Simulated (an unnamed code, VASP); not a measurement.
# TiS2 in two plane-wave programs, part 2 of 2

One calculation is typed for both programs; each brings its own data sets. How far apart do they land? The cell is taken from a series of runs on this material, whose earlier steps may have relaxed, scaled, displaced or heated it; both programs get it as it stands.

VASP 6.6.1 and the unnamed code.

So far: Starting point; the unnamed code: zone-centre phonons, PBEsol.

**3. VASP: zone-centre phonons, PBEsol**

Level of this step: PBEsol, no spin polarisation; plane waves and PAW (Ti_sv, S) (VASP).

The same cell, functional, mesh and smearing now go to VASP, with its own data sets.

Lines of VASP's logs that name or quote its potential files are left out.

File INCAR:

```
SYSTEM = TiS2
PREC = Accurate
ENCUT = 500
EDIFF = 1E-08
NELM = 120
ISMEAR = 1
SIGMA = 0.15
LREAL = .FALSE.
ALGO = Normal
GGA = PS
NBANDS = 18
LASPH = .TRUE.
LORBIT = 11
LWAVE = .FALSE.
LCHARG = .FALSE.
ISIF = 2
IBRION = 8
GGA_COMPAT = .FALSE.
KPAR = 2
```

File POSCAR:

```
TiS2
1.0
    3.3518576868      0.0000000000      0.0000000000
   -1.6759288434      2.9027939067      0.0000000000
    0.0000000000      0.0000000000      5.6368533312
Ti S
1 2
Direct
    0.0000000000      0.0000000000      0.0000000000
    0.3333333333      0.6666666667      0.2526119450
    0.6666666667      0.3333333333      0.7473880550
```

File KPOINTS:

```
Automatic mesh
0
Gamma
15 15 8
0 0 0
```

Potentials, in the order of the species: Ti_sv and S (PBE family, release 64).

On the command line:

```
mpirun -np 2 vasp_std
```

Numbers of over 12 decimals in the logs are rounded to 6 here.

The program printed:

```text
[banner, memory and clock lines left out]
running    2 mpi-ranks, on    1 nodes
 distrk:  each k-point on    1 cores,    2 groups
 distr:  one band on    1 cores,    1 groups

 POSCAR found type information on POSCAR TiS
 POSCAR found :  2 types and       3 ions
|                                                                             |
|               ----> ADVICE to this user running VASP <----                  |
|                                                                             |
|     You enforced a specific xc type in the INCAR file but a different       |
|     [... a line on the potential file left out ...]
|     I HOPE YOU KNOW WHAT YOU ARE DOING!                                     |
|                                                                             |

 LDA part: xc-table for (Slater+PW92), standard interpolation
 POSCAR, INCAR and KPOINTS ok, starting setup
 FFT: planning ... GRIDC
 FFT: planning ... GRID_SOFT
 FFT: planning ... GRID
 WAVECAR not read
 entering main loop
       N       E                     dE             d eps       ncg     rms          rms(c)
DAV:   1     0.204570742670E+03    0.20457E+03   -0.11487E+04  6912   0.131E+03
DAV:   2    -0.381957004295E+01   -0.20839E+03   -0.20279E+03  7356   0.345E+02
DAV:   3    -0.238756554066E+02   -0.20056E+02   -0.19585E+02  9874   0.101E+02
DAV:   4    -0.246468534762E+02   -0.77120E+00   -0.76976E+00  9132   0.187E+01
DAV:   5    -0.246734322884E+02   -0.26579E-01   -0.26572E-01 10202   0.322E+00    0.151E+01
DAV:   6    -0.221535389615E+02    0.25199E+01   -0.28180E+01  8274   0.465E+01    0.103E+01
DAV:   7    -0.214015778540E+02    0.75196E+00   -0.14730E+01  8628   0.292E+01    0.585E+00
DAV:   8    -0.211829517551E+02    0.21863E+00   -0.26497E+00  7964   0.137E+01    0.240E+00
DAV:   9    -0.211370475902E+02    0.45904E-01   -0.33669E-01  8266   0.480E+00    0.663E-01
DAV:  10    -0.211371980652E+02   -0.15047E-03   -0.18265E-02  8086   0.117E+00    0.312E-01
DAV:  11    -0.211384049719E+02   -0.12069E-02   -0.89231E-03  9816   0.714E-01    0.323E-01
DAV:  12    -0.211371726122E+02    0.12324E-02   -0.41718E-03  9226   0.480E-01    0.956E-02
DAV:  13    -0.211371503962E+02    0.22216E-04   -0.25224E-04  8448   0.122E-01    0.458E-02
DAV:  14    -0.211371372587E+02    0.13137E-04   -0.58776E-05  8550   0.454E-02    0.863E-03
DAV:  15    -0.211371370747E+02    0.18400E-06   -0.24082E-06  9956   0.102E-02    0.525E-03
DAV:  16    -0.211371369462E+02    0.12858E-06   -0.62647E-07  8598   0.468E-03    0.204E-03
DAV:  17    -0.211371369960E+02   -0.49878E-07   -0.10930E-07  8238   0.192E-03    0.124E-03
DAV:  18    -0.211371369693E+02    0.26741E-07   -0.43985E-08  6082   0.159E-03    0.119E-03
DAV:  19    -0.211371369808E+02   -0.11481E-07   -0.52691E-08  6176   0.180E-03    0.164E-04
DAV:  20    -0.211371369846E+02   -0.38458E-08   -0.29431E-09  4110   0.334E-04
   1 F= -.21137137E+02 E0= -.21137412E+02  d E =0.825168E-03
 Linear response reoptimize wavefunctions to high precision
DAV:   1    -0.211371369842E+02    0.42110E-09   -0.33249E-10  4262   0.176E-04
DAV:   2    -0.211371369842E+02    0.22737E-11   -0.82056E-11  4046   0.658E-05
 Linear response DOF=           4
 Linear response progress:
  Degree of freedom:   1/  4
       N       E                     dE             d eps       ncg     rms          rms(c)
RMM:   1    -0.720788949058E+00   -0.72079E+00    0.12231E+01 17621   0.134E+02
RMM:   2    -0.693076114149E+00    0.27713E-01   -0.28960E-01 30107   0.451E+00    0.245E-01
RMM:   3    -0.690193077544E+00    0.28830E-02   -0.24478E-02 35085   0.103E+00    0.125E-01
RMM:   4    -0.690119239940E+00    0.73838E-04   -0.15282E-02 41324   0.500E-01    0.349E-02
RMM:   5    -0.691260375814E+00   -0.11411E-02   -0.10525E-03 42433   0.173E-01    0.134E-02
RMM:   6    -0.691674652167E+00   -0.41428E-03   -0.33120E-04 44161   0.778E-02    0.500E-03
RMM:   7    -0.691760763331E+00   -0.86111E-04   -0.63336E-05 44153   0.350E-02    0.295E-03
RMM:   8    -0.691855781758E+00   -0.95018E-04   -0.26234E-05 44308   0.186E-02    0.681E-04
RMM:   9    -0.691875839094E+00   -0.20057E-04   -0.14880E-05 46378   0.102E-02    0.257E-04
RMM:  10    -0.691874863970E+00    0.97512E-06   -0.10944E-05 46791   0.606E-03    0.156E-04
RMM:  11    -0.691877399509E+00   -0.25355E-05   -0.85136E-06 46081   0.400E-03    0.103E-04
RMM:  12    -0.691880262940E+00   -0.28634E-05   -0.67754E-06 46294   0.283E-03    0.348E-05
RMM:  13    -0.691880358027E+00   -0.95088E-07   -0.53806E-06 47349   0.214E-03    0.361E-05
RMM:  14    -0.691880372891E+00   -0.14864E-07   -0.47847E-06 47376   0.169E-03    0.650E-05
RMM:  15    -0.691879951127E+00    0.42176E-06   -0.36878E-06 46298   0.141E-03    0.971E-05
RMM:  16    -0.691880361196E+00   -0.41007E-06   -0.27053E-06 44504   0.121E-03    0.930E-05
RMM:  17    -0.691880403983E+00   -0.42787E-07   -0.25873E-06 47551   0.106E-03    0.107E-04
RMM:  18    -0.691880670053E+00   -0.26607E-06   -0.21479E-06 43001   0.950E-04    0.105E-04
 first order change of Fermi-energy  -0.18835E-03
 force on displaced ion       1 direction 1 :  -3.230   0.000   0.000
 Linear response progress:
  Degree of freedom:   2/  4
       N       E                     dE             d eps       ncg     rms          rms(c)
RMM:   1    -0.780343951782E+00   -0.78034E+00    0.15929E+01  6923   0.136E+02
RMM:   2    -0.751434556233E+00    0.28909E-01   -0.27355E-01 11557   0.413E+00    0.263E-01
RMM:   3    -0.747851992883E+00    0.35826E-02   -0.28841E-02 13575   0.102E+00    0.142E-01
RMM:   4    -0.748022059355E+00   -0.17007E-03   -0.18357E-02 15675   0.479E-01    0.766E-02
RMM:   5    -0.748936003129E+00   -0.91394E-03   -0.95968E-04 16236   0.164E-01    0.304E-02
RMM:   6    -0.749411082083E+00   -0.47508E-03   -0.35342E-04 16233   0.747E-02    0.907E-03
RMM:   7    -0.749568107799E+00   -0.15703E-03   -0.72550E-05 15929   0.355E-02    0.426E-03
RMM:   8    -0.749641114537E+00   -0.73007E-04   -0.47461E-05 16069   0.208E-02    0.167E-03
RMM:   9    -0.749638191549E+00    0.29230E-05   -0.26258E-05 17620   0.126E-02    0.437E-04
RMM:  10    -0.749646385023E+00   -0.81935E-05   -0.23921E-05 17658   0.827E-03    0.277E-04
RMM:  11    -0.749654319698E+00   -0.79347E-05   -0.16875E-05 17396   0.620E-03    0.170E-04
RMM:  12    -0.749657033858E+00   -0.27142E-05   -0.11728E-05 17540   0.484E-03    0.115E-04
RMM:  13    -0.749657100879E+00   -0.67021E-07   -0.14660E-05 17729   0.400E-03    0.156E-04
RMM:  14    -0.749657222950E+00   -0.12207E-06   -0.11277E-05 17467   0.341E-03    0.345E-04
[...]
RMM:  32    -0.749656906913E+00   -0.31398E-08   -0.92924E-07 16268   0.652E-04    0.303E-05
RMM:  33    -0.749656898505E+00    0.84077E-08   -0.55725E-07 17090   0.600E-04    0.294E-05
RMM:  34    -0.749656878710E+00    0.19795E-07   -0.68048E-07 17723   0.578E-04    0.490E-05
RMM:  35    -0.749656895860E+00   -0.17150E-07   -0.33916E-07 14982   0.531E-04    0.142E-05
RMM:  36    -0.749656887429E+00    0.84308E-08   -0.51536E-07 16300   0.487E-04    0.607E-06
RMM:  37    -0.749656881919E+00    0.55099E-08   -0.24462E-07 17586   0.455E-04    0.376E-06
RMM:  38    -0.749656883148E+00   -0.12284E-08   -0.31244E-07 16490   0.428E-04    0.928E-06
RMM:  39    -0.749656888225E+00   -0.50775E-08   -0.50839E-08 15114   0.405E-04    0.208E-05
 first order change of Fermi-energy   0.26344E-03
 force on displaced ion       1 direction 3 :  -0.000  -0.000 -14.270
 Linear response progress:
  Degree of freedom:   3/  4
       N       E                     dE             d eps       ncg     rms          rms(c)
RMM:   1    -0.115417827038E+00   -0.11542E+00   -0.17274E-01 79927   0.197E+00
RMM:   2    -0.982115774884E-01    0.17206E-01   -0.97288E-03 61749   0.627E-01    0.111E-01
RMM:   3    -0.987230430296E-01   -0.51147E-03   -0.12840E-03 68762   0.206E-01    0.516E-02
RMM:   4    -0.992360928941E-01   -0.51305E-03   -0.58061E-04 77267   0.107E-01    0.178E-02
RMM:   5    -0.993486363914E-01   -0.11254E-03   -0.12993E-04 82946   0.441E-02    0.102E-02
RMM:   6    -0.993527864102E-01   -0.41500E-05   -0.22496E-05 82488   0.184E-02    0.218E-03
RMM:   7    -0.993569299912E-01   -0.41436E-05   -0.16435E-05 82381   0.847E-03    0.122E-03
RMM:   8    -0.993585825975E-01   -0.16526E-05    0.10952E-06 82658   0.429E-03    0.827E-04
RMM:   9    -0.993615349650E-01   -0.29524E-05   -0.63649E-06 84751   0.235E-03    0.315E-04
RMM:  10    -0.993596424920E-01    0.18925E-05    0.73554E-07 85078   0.128E-03    0.197E-04
RMM:  11    -0.993599890168E-01   -0.34652E-06   -0.40498E-06 85896   0.743E-04    0.756E-05
RMM:  12    -0.993598149185E-01    0.17410E-06   -0.25687E-07 86816   0.434E-04    0.278E-05
RMM:  13    -0.993599694893E-01   -0.15457E-06   -0.10802E-06 86304   0.280E-04    0.148E-05
RMM:  14    -0.993599951021E-01   -0.25613E-07    0.95541E-08 87188   0.198E-04    0.783E-06
RMM:  15    -0.993600174639E-01   -0.22362E-07   -0.32502E-07 86912   0.154E-04    0.251E-06
RMM:  16    -0.993600384952E-01   -0.21031E-07    0.19764E-08 87437   0.130E-04    0.632E-07
RMM:  17    -0.993600359019E-01    0.25934E-08   -0.14491E-07 84787   0.117E-04    0.845E-07
RMM:  18    -0.993600385485E-01   -0.26466E-08    0.86055E-09 83495   0.110E-04    0.532E-07
 first order change of Fermi-energy   0.32994E-04
 force on displaced ion       2 direction 1 :  -4.270   0.001   0.001
 Linear response progress:
  Degree of freedom:   4/  4
       N       E                     dE             d eps       ncg     rms          rms(c)
RMM:   1    -0.145253478889E+00   -0.14525E+00   -0.16746E-01 17009   0.207E+00
RMM:   2    -0.126080206451E+00    0.19173E-01   -0.92756E-03 13804   0.603E-01    0.176E-01
RMM:   3    -0.126473754511E+00   -0.39355E-03   -0.12859E-03 13132   0.253E-01    0.129E-01
RMM:   4    -0.126578652821E+00   -0.10490E-03   -0.71862E-04 14111   0.188E-01    0.672E-02
RMM:   5    -0.126800668101E+00   -0.22202E-03   -0.27027E-04 15470   0.833E-02    0.259E-02
RMM:   6    -0.126868479376E+00   -0.67811E-04   -0.79734E-05 17367   0.414E-02    0.124E-02
RMM:   7    -0.126852445712E+00    0.16034E-04   -0.16419E-05 15425   0.214E-02    0.254E-03
RMM:   8    -0.126859093801E+00   -0.66481E-05   -0.15868E-05 17501   0.997E-03    0.266E-03
RMM:   9    -0.126861813797E+00   -0.27200E-05   -0.12109E-06 17222   0.455E-03    0.200E-03
RMM:  10    -0.126863339767E+00   -0.15260E-05   -0.44703E-06 16434   0.301E-03    0.673E-04
RMM:  11    -0.126862450234E+00    0.88953E-06    0.10803E-06 16878   0.150E-03    0.822E-04
RMM:  12    -0.126862697081E+00   -0.24685E-06   -0.29221E-06 16152   0.101E-03    0.374E-04
RMM:  13    -0.126862584558E+00    0.11252E-06   -0.14040E-06 17489   0.544E-04    0.242E-04
RMM:  14    -0.126862553250E+00    0.31308E-07   -0.14881E-06 17701   0.330E-04    0.933E-05
RMM:  15    -0.126862490754E+00    0.62496E-07   -0.73827E-07 17505   0.206E-04    0.442E-05
RMM:  16    -0.126862523300E+00   -0.32546E-07   -0.36968E-07 18140   0.145E-04    0.363E-05
RMM:  17    -0.126862511632E+00    0.11668E-07   -0.12223E-07 16991   0.125E-04    0.981E-06
RMM:  18    -0.126862511301E+00    0.33059E-09   -0.28595E-07 17750   0.108E-04    0.414E-06
RMM:  19    -0.126862509364E+00    0.19376E-08   -0.10614E-07 17763   0.992E-05    0.165E-06
RMM:  20    -0.126862507108E+00    0.22557E-08   -0.13496E-07 16302   0.948E-05    0.145E-06
RMM:  21    -0.126862508442E+00   -0.13338E-08   -0.17953E-08 15583   0.927E-05    0.137E-06
 first order change of Fermi-energy  -0.58148E-01
 force on displaced ion       2 direction 3 :  -0.000  -0.000 -10.095
 Linear response finished
```

Parts of OUTCAR (step 3):

```text
ion  position               nearest neighbor table
   1  0.000  0.000  0.000-   2 2.40   3 2.40   3 2.40   2 2.40   3 2.40   2 2.40
   2  0.333  0.667  0.253-   1 2.40   1 2.40   1 2.40
   3  0.667  0.333  0.747-   1 2.40   1 2.40   1 2.40

  LATTYP: Found a hexagonal cell.
 ALAT       =     3.3518576868
 C/A-ratio  =     1.6817102210

 Subroutine GETGRP returns: Found 12 space group operations
 (whereof 12 operations were pure point group operations)

The static configuration has the point symmetry D_3d.

 Found    192 irreducible k-points:

   k-points           NKPTS =    192   k-points in BZ     NKDIM =    192   number of bands    NBANDS=     18

   dimension x,y,z NGX =    24 NGY =   24 NGZ =   42
   dimension x,y,z NGXF=    48 NGYF=   48 NGZF=   84

   ENCUT  =  500.0 eV  36.75 Ry    6.06 a.u.   6.11  6.11 10.28*2*pi/ulx,y,z

   NELECT =      24.0000    total number of electrons

 k-points in reciprocal lattice and weights: Automatic mesh
   0.00000000  0.00000000  0.00000000       0.001
   0.06666667  0.00000000  0.00000000       0.003
   0.13333333 -0.00000000  0.00000000       0.003
   0.20000000  0.00000000  0.00000000       0.003
   0.26666667 -0.00000000  0.00000000       0.003
   0.33333333  0.00000000  0.00000000       0.003
   0.40000000  0.00000000  0.00000000       0.003
   0.46666667  0.00000000  0.00000000       0.003
   0.06666667  0.06666667  0.00000000       0.003
[...]
0.33333333  0.26666667  0.50000000       0.007
   0.33333333  0.33333333  0.50000000       0.001

 average (electrostatic) potential at core
       1 -75.4657       2 -85.3555       3 -85.3555

  Total       -0.0069891     -0.0069891      0.0225833      0.0000000      0.0000000      0.0000000
  in kB       -0.2041700     -0.2041700      0.6597188      0.0000000      0.0000000      0.0000000
  external PRESSURE =       0.0837930 kB  Pullay stress =       0.0000000 kB

  energy-cutoff  :      500.00
  volume of cell :       54.85
      direct lattice vectors                 reciprocal lattice vectors
     3.351857687  0.000000000  0.000000000     0.298342022  0.172247847  0.000000000
    -1.675928843  2.902793907  0.000000000     0.000000000  0.344495694  0.000000000
     0.000000000  0.000000000  5.636853331     0.000000000  0.000000000  0.177403942

 POSITION                                       TOTAL-FORCE (eV/Angst)
 -----------------------------------------------------------------------------------
      0.00000      0.00000      0.00000        -0.000000      0.000000      0.000000
     -0.00000      1.93520      1.42394         0.000000      0.000000      0.011386
      1.67593      0.96760      4.21292        -0.000000      0.000000     -0.011386
 -----------------------------------------------------------------------------------
    total drift:                               -0.000000     -0.000000     -0.000000

 Eigenvectors and eigenvalues of the dynamical matrix
 ----------------------------------------------------

   1 f  =   11.275319 THz    70.844918 2PiTHz  376.104156 cm-1    46.630951 meV
             X         Y         Z           dx          dy          dz
      0.000000  0.000000  0.000000    -0.000000   -0.000000   -0.756942
     -0.000000  1.935196  1.423936    -0.000000   -0.000000    0.462082
      1.675929  0.967598  4.212917     0.000000    0.000000    0.462082

   2 f  =    9.979547 THz    62.703341 2PiTHz  332.881844 cm-1    41.272070 meV
             X         Y         Z           dx          dy          dz
      0.000000  0.000000  0.000000    -0.000000   -0.000000   -0.000000
     -0.000000  1.935196  1.423936    -0.000000   -0.000000    0.707107
      1.675929  0.967598  4.212917     0.000000    0.000000   -0.707107

   3 f  =    7.275815 THz    45.715293 2PiTHz  242.695061 cm-1    30.090339 meV
             X         Y         Z           dx          dy          dz
      0.000000  0.000000  0.000000     0.000000   -0.000000    0.000000
     -0.000000  1.935196  1.423936     0.000004    0.707107    0.000000
      1.675929  0.967598  4.212917    -0.000004   -0.707107    0.000000

   4 f  =    7.275815 THz    45.715293 2PiTHz  242.695061 cm-1    30.090339 meV
             X         Y         Z           dx          dy          dz
      0.000000  0.000000  0.000000    -0.000000   -0.000000    0.000000
     -0.000000  1.935196  1.423936    -0.707107    0.000004    0.000000
      1.675929  0.967598  4.212917     0.707107   -0.000004    0.000000

   5 f  =    5.351763 THz    33.626121 2PiTHz  178.515611 cm-1    22.133105 meV
             X         Y         Z           dx          dy          dz
      0.000000  0.000000  0.000000     0.000008    0.758687    0.000000
     -0.000000  1.935196  1.423936    -0.000005   -0.460648    0.000000
      1.675929  0.967598  4.212917    -0.000005   -0.460648    0.000000

   6 f  =    5.351763 THz    33.626121 2PiTHz  178.515611 cm-1    22.133105 meV
             X         Y         Z           dx          dy          dz
      0.000000  0.000000  0.000000     0.758687   -0.000008   -0.000000
     -0.000000  1.935196  1.423936    -0.460648    0.000005   -0.000000
      1.675929  0.967598  4.212917    -0.460648    0.000005   -0.000000

   7 f/i=    0.004736 THz     0.029755 2PiTHz    0.157964 cm-1     0.019585 meV
             X         Y         Z           dx          dy          dz
      0.000000  0.000000  0.000000    -0.000000    0.000000   -0.653482
     -0.000000  1.935196  1.423936    -0.000000    0.000000   -0.535239
      1.675929  0.967598  4.212917    -0.000000    0.000000   -0.535239

   8 f/i=    0.016561 THz     0.104053 2PiTHz    0.552401 cm-1     0.068489 meV
             X         Y         Z           dx          dy          dz
      0.000000  0.000000  0.000000     0.298157   -0.579220   -0.000000
     -0.000000  1.935196  1.423936     0.245532   -0.476987   -0.000000
      1.675929  0.967598  4.212917     0.245532   -0.476987   -0.000000

   9 f/i=    0.016561 THz     0.104053 2PiTHz    0.552401 cm-1     0.068489 meV
             X         Y         Z           dx          dy          dz
      0.000000  0.000000  0.000000    -0.579220   -0.298157   -0.000000
     -0.000000  1.935196  1.423936    -0.476987   -0.245532   -0.000000
      1.675929  0.967598  4.212917    -0.476987   -0.245532   -0.000000

 ELASTIC MODULI CONTR FROM IONIC RELAXATION (kBar)
 Direction    XX          YY          ZZ          XY          YZ          ZX
 --------------------------------------------------------------------------------
 XX        -418.2481   -292.1907   -686.6043     -0.0000    222.6219      0.0000
 YY        -292.1907   -418.2481   -686.6043      0.0000   -222.6219     -0.0000
 ZZ        -686.6043   -686.6043  -1327.1390     -0.0000      0.0000      0.0000
 XY          -0.0000      0.0000     -0.0000    -63.0287      0.0000    196.3345
 YZ         222.6219   -222.6219      0.0000      0.0000   -786.3162     -0.0000
 ZX           0.0000     -0.0000      0.0000    196.3345     -0.0000   -611.5823
 --------------------------------------------------------------------------------
```

This run has no spin polarisation, so a moment on Ti, if there is one, isn't seen.

**4. Differences**

Known differences besides the potentials themselves: the cutoff is 420 eV in the unnamed code and 500 eV in VASP; the unnamed code makes its cores anew for this functional, VASP keeps those of its PBE data sets. Total energies have different zeros and are not compared.

The two programs side by side:

| quantity | unnamed code | VASP | difference |
| --- | --- | --- | --- |
| optical mode 1 to 2 (cm⁻¹) | 178.0 | 178.5 | -0.29 % |
| optical mode 3 to 4 (cm⁻¹) | 242.4 | 242.7 | -0.13 % |
| optical mode 5 (cm⁻¹) | 332.7 | 332.9 | -0.06 % |
| optical mode 6 (cm⁻¹) | 374.8 | 376.1 | -0.36 % |

Modes are paired by rising frequency, not by their patterns, so a pair may set unlike modes beside each other; they are those without the splitting of longitudinal modes.

**5. What came out**

```yaml
r_m_s_difference_of_the_optical_zone_centre_modes_each_program_s_sorted_by_frequency_zone_centre_phonons_pbesol: 0.66 cm⁻¹
```

**Reading.** The r.m.s. difference of the optical zone-centre modes, each program's sorted by frequency is 0.66 cm⁻¹ (zone-centre phonons, PBEsol). Such differences can come from data sets, numerical settings and the points named under the comparisons, not from the functional's error against experiment.

[Lines on the potential files, build, host, timing and source positions are cut from VASP's logs without a mark.]

[Logs are printed without paths, hosts, clocks, repeated set-up lines and the standing remarks that a program may print on its own settings, such as how far it seeks lower states.]

[Hosts, paths, dates, database ids (printed as entryN), source tags and the programs' standing remarks are cut or masked in the printed files.]

[VASP runs that did not converge can be left out without a line of their own.]
